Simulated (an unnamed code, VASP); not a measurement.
# HCl: VASP beside the unnamed code, part 2 of 2

Wanted: the spread between two codes on one cell, functional and k mesh. The cell is taken from a series of runs on this material, whose earlier steps may have relaxed, scaled, displaced or heated it; both programs get it as it stands.

VASP 6.6.1 and the unnamed code.

So far. Step 2 (VASP: single point, PBEsol): The run ends at a pressure of -0.11 GPa, with forces up to 0.10 eV/Å. Step 3 (unnamed code: single point, PBEsol): The run ends at a pressure of 0.02 GPa, with forces up to 0.075 eV/Å.

## 6. VASP: single point, PBEsol, spin-orbit coupling

Level of this step: PBEsol, spin-orbit coupling; plane waves and PAW (H_GW, Cl_GW) (VASP).

A single point gives forces, pressure and levels at one fixed geometry, so differences don't come from the geometry; what else differs is listed under the comparison.

Input file INCAR:

```
SYSTEM = HCl
PREC = Accurate
ENCUT = 520
EDIFF = 1E-06
NELM = 100
ISMEAR = 0
SIGMA = 0.02
LREAL = .FALSE.
ALGO = Normal
GGA = PS
LNONCOLLINEAR = .TRUE.
MAGMOM = 0 0 0 0 0 0
NBANDS = 20
GGA_COMPAT = .FALSE.
LASPH = .TRUE.
LSORBIT = .TRUE.
LORBIT = 11
LWAVE = .FALSE.
LCHARG = .FALSE.
KPAR = 2
ISIF = 2
```

Input file POSCAR:

```
HCl
1.0
   -2.1253690000      2.8741810000      2.1719040000
    2.1253690000     -2.8741810000      2.1719040000
    2.1253690000      2.8741810000     -2.1719040000
H Cl
1 1
Direct
    0.6854374480      0.6854374480      0.0000000000
    0.9825625520      0.9825625520      0.0000000000
```

Input file KPOINTS:

```
Automatic mesh
0
Gamma
10 10 10
0 0 0
```

Potentials, in the order of the species: H_GW and Cl_GW (PBE family, release 64).

Run with:

```console
mpirun -np 2 vasp_ncl
```

Numbers of over 12 decimals in the logs are rounded to 6 here.

Log:

```text
[banner, memory and clock lines left out]
running    2 mpi-ranks, on    1 nodes
[...]
[... a notice as in an earlier step ...]

 LDA part: xc-table for (Slater+PW92), standard interpolation
 POSCAR, INCAR and KPOINTS ok, starting setup
[...]
entering main loop
       N       E                     dE             d eps       ncg     rms          rms(c)
DAV:   1     0.382006227956E+02    0.38201E+02   -0.28512E+03 12200   0.629E+02
DAV:   2    -0.247527973383E+01   -0.40676E+02   -0.37359E+02 16804   0.127E+02
DAV:   3    -0.623163749592E+01   -0.37564E+01   -0.37311E+01 15456   0.408E+01
DAV:   4    -0.630534247056E+01   -0.73705E-01   -0.73677E-01 17992   0.632E+00
[...]
DAV:  11    -0.613665880690E+01   -0.38065E-04   -0.52777E-05 14592   0.551E-02    0.134E-02
DAV:  12    -0.613666067883E+01   -0.18719E-05   -0.77628E-06 14520   0.228E-02    0.366E-03
DAV:  13    -0.613666164466E+01   -0.96583E-06   -0.20106E-06 14180   0.103E-02
   1 F= -.61366616E+01 E0= -.61366616E+01  d E =-.680821E-29  mag=    -0.0000     0.0000    -0.0000
```

From OUTCAR (step 6):

```text
  Total       -0.0852681     -0.1773634      0.1472538      0.0000000      0.0000000      0.0000000
  in kB       -2.5742345     -5.3545802      4.4455751      0.0000000      0.0000000      0.0000000
  external PRESSURE =      -1.1610798 kB  Pullay stress =       0.0000000 kB

 POSITION                                       TOTAL-FORCE (eV/Angst)
 -----------------------------------------------------------------------------------
      0.00000      0.00000      2.97741         0.000000     -0.000000     -0.101074
      0.00000      0.00000      4.26806        -0.000000      0.000000      0.101074
 -----------------------------------------------------------------------------------
    total drift:                                0.000000      0.000000     -0.000390

  FREE ENERGIE OF THE ION-ELECTRON SYSTEM (eV)
  ---------------------------------------------------
  free  energy   TOTEN  =        -6.1366616447 eV

  energy  without entropy=       -6.1366616447  energy(sigma->0) =       -6.13666164

 magnetization (x)
# of ion       s       p       d       tot
------------------------------------------
    1        0.000   0.000   0.000   0.000
    2        0.000   0.000   0.000   0.000
--------------------------------------------------
tot          0.000   0.000   0.000   0.000

 magnetization (y)
# of ion       s       p       d       tot
------------------------------------------
    1        0.000   0.000  -0.000   0.000
    2        0.000   0.000   0.000   0.000
--------------------------------------------------
tot          0.000   0.000  -0.000   0.000

 magnetization (z)
# of ion       s       p       d       tot
------------------------------------------
    1        0.000  -0.000   0.000   0.000
    2        0.000   0.000   0.000   0.000
--------------------------------------------------
tot          0.000  -0.000   0.000   0.000

[... 1 part as in an earlier step ...]

[... 2 further parts left out ...]
[key lines of the parts left out:]
E-fermi :  -3.8063
```

The run ends at a pressure of -0.12 GPa, with forces up to 0.10 eV/Å.

## 7. The unnamed code: single point, PBEsol, spin-orbit coupling

The same cell, functional, mesh and smearing now go to the unnamed code, which takes its cutoff from its data sets.

The cell is taken from a series of runs on this material, whose earlier steps may have relaxed, scaled, displaced or heated it; both programs get it as it stands.

Input file input.yaml:

```yaml
crystal:
  lattice:
    - [-2.125369, 2.874181, 2.171904]
    - [2.125369, -2.874181, 2.171904]
    - [2.125369, 2.874181, -2.171904]
  atoms:
    - { symbol: H, position: [0.685437448, 0.685437448, 0.0] }
    - { symbol: Cl, position: [0.982562552, 0.982562552, 0.0] }
hamiltonian:
  xc: pbesol
  pseudopotentials: { kind: paw_fr }
magnetization:
  noncollinear: true
  spin_orbit: true
kpoints:
  mp_grid: { grid: [10, 10, 10] }
scf:
  occupations: { method: gaussian, width: 0.02 }
  n_extra_bands: 8
output:
  forces: true
  stress: true
  eigenvalues: true
```

Run with:

```console
dft run input.yaml --threads 2 --pin off --max-ram 4608MiB --backend cpu --events-out ev --progress --plain --runs-dir out
```

Log:

```text
[...]
non-collinear run that drives no moment, with spin-orbit: no starting moment large enough to seed its density (crystal.atoms[].spin), no starting occupations that ask for one, no magnetisation constraint and no magnetic field, so the semilocal B_xc is pinned to zero
Crystal: 2 atoms, lattice volume = 53.070 Å³
[...]
k-point 1: bands = [... 4 lower, -3.3923, -3.3905, -3.2502, -3.2496, 1.9497, 1.9580, 5.4747, 5.4831, ... 4 higher]
  k-point 2: bands = [... 4 lower, -3.6777, -3.6756, -3.2831, -3.2819, 2.2316, 2.2451, 5.6327, 5.6477, ... 4 higher]
  k-point 170: bands = [... 4 lower, -4.2188, -4.2188, -3.6421, -3.6421, 2.2671, 2.2671, 6.0368, 6.0368, ... 4 higher]
[key lines of the parts left out:]
SCF converged after 7 iterations
Magnetization: |M| = 0.0000 μB,  M = (+0.0000, +0.0000, +0.0000) μB
Free energy (F): -1077.315309 eV
Fermi energy:    -0.696459 eV
P = ⅓ Tr σ = 0.0197 GPa (0.197 kbar)
```

It took 22 s on 2 threads of Arm Neoverse N1, shared host; peak memory 0.57 GiB.

The run ends at a pressure of 0.02 GPa, with forces up to 0.076 eV/Å.

## 8. Side by side

What differs besides the data sets and the points named for the pairs above, as far as they apply: spin-orbit coupling enters by fully relativistic files in the unnamed code and inside the spheres in VASP. Total energies have different zeros and are not compared.

Compared:

```csv
quantity,unnamed code,VASP,difference
pressure (GPa),0.02,-0.12,+0.14
gap on the k mesh (eV),5.029,5.030,-0.001
```

Forces (eV/Å; atoms numbered as in POSCAR):

```csv
atom,"unnamed code x, y, z","VASP x, y, z"
H1,"0.000, 0.000, -0.076","0.000, 0.000, -0.101"
Cl2,"0.000, 0.000, 0.076","0.000, 0.000, 0.101"
```

The forces differ by 14 meV/Å r.m.s., which is 24.6 % of the r.m.s. force of 0.06 eV/Å (both taken over all components). A gap on the mesh is an upper bound, since the band edges may lie between its points. The unnamed code's pressure holds a Pulay correction of 0.04 GPa; VASP's holds none.

## 9. What the set-up changes

Further runs change the set-up of one program: the unnamed code's method, potentials or start, or VASP's data sets, cutoff or form of LDA. The table gives the unnamed code less VASP for each quantity, since a change that brings one quantity closer may part another.

```csv
run,r.m.s. force difference (meV/Å),pressure (GPa),gap on the k mesh (eV)
as above,14,0.14,-0.0011
VASP with the data sets H_h and Cl_h and a cutoff of 1120 eV,22,0.054,-0.022
```

## 10. Results

- r.m.s. force difference (single point, PBEsol): 17 meV/Å
- r.m.s. force difference (single point, PBEsol, spin-orbit coupling): 14 meV/Å

What this shows: The r.m.s. force difference is 17 meV/Å (single point, PBEsol), beyond the 12 meV/Å picked in this series as the mark of a large difference. Single point, PBEsol, VASP with the data sets H_h and Cl_h and a cutoff of 1120 eV: r.m.s. force difference goes from 17 to 25 meV/Å; the difference in pressure goes from 0.13 to 0.063 GPa; the difference in gap on the k mesh goes from 0.0037 to -0.012 eV. Single point, PBEsol, spin-orbit coupling, VASP with the data sets H_h and Cl_h and a cutoff of 1120 eV: r.m.s. force difference goes from 14 to 22 meV/Å; the difference in pressure goes from 0.14 to 0.054 GPa; the difference in gap on the k mesh goes from -0.0011 to -0.022 eV. How closely two codes agree says nothing of how well the functional describes the real material.

[Lines on the potential files, build, host, timing and source positions are cut from VASP's logs without a mark.]

[Logs are printed without paths, hosts, clocks, repeated set-up lines and the standing remarks that a program may print on its own settings, such as how far it seeks lower states.]

[Hosts, paths, dates, database ids (printed as entryN), source tags and the programs' standing remarks are cut or masked in the printed files.]
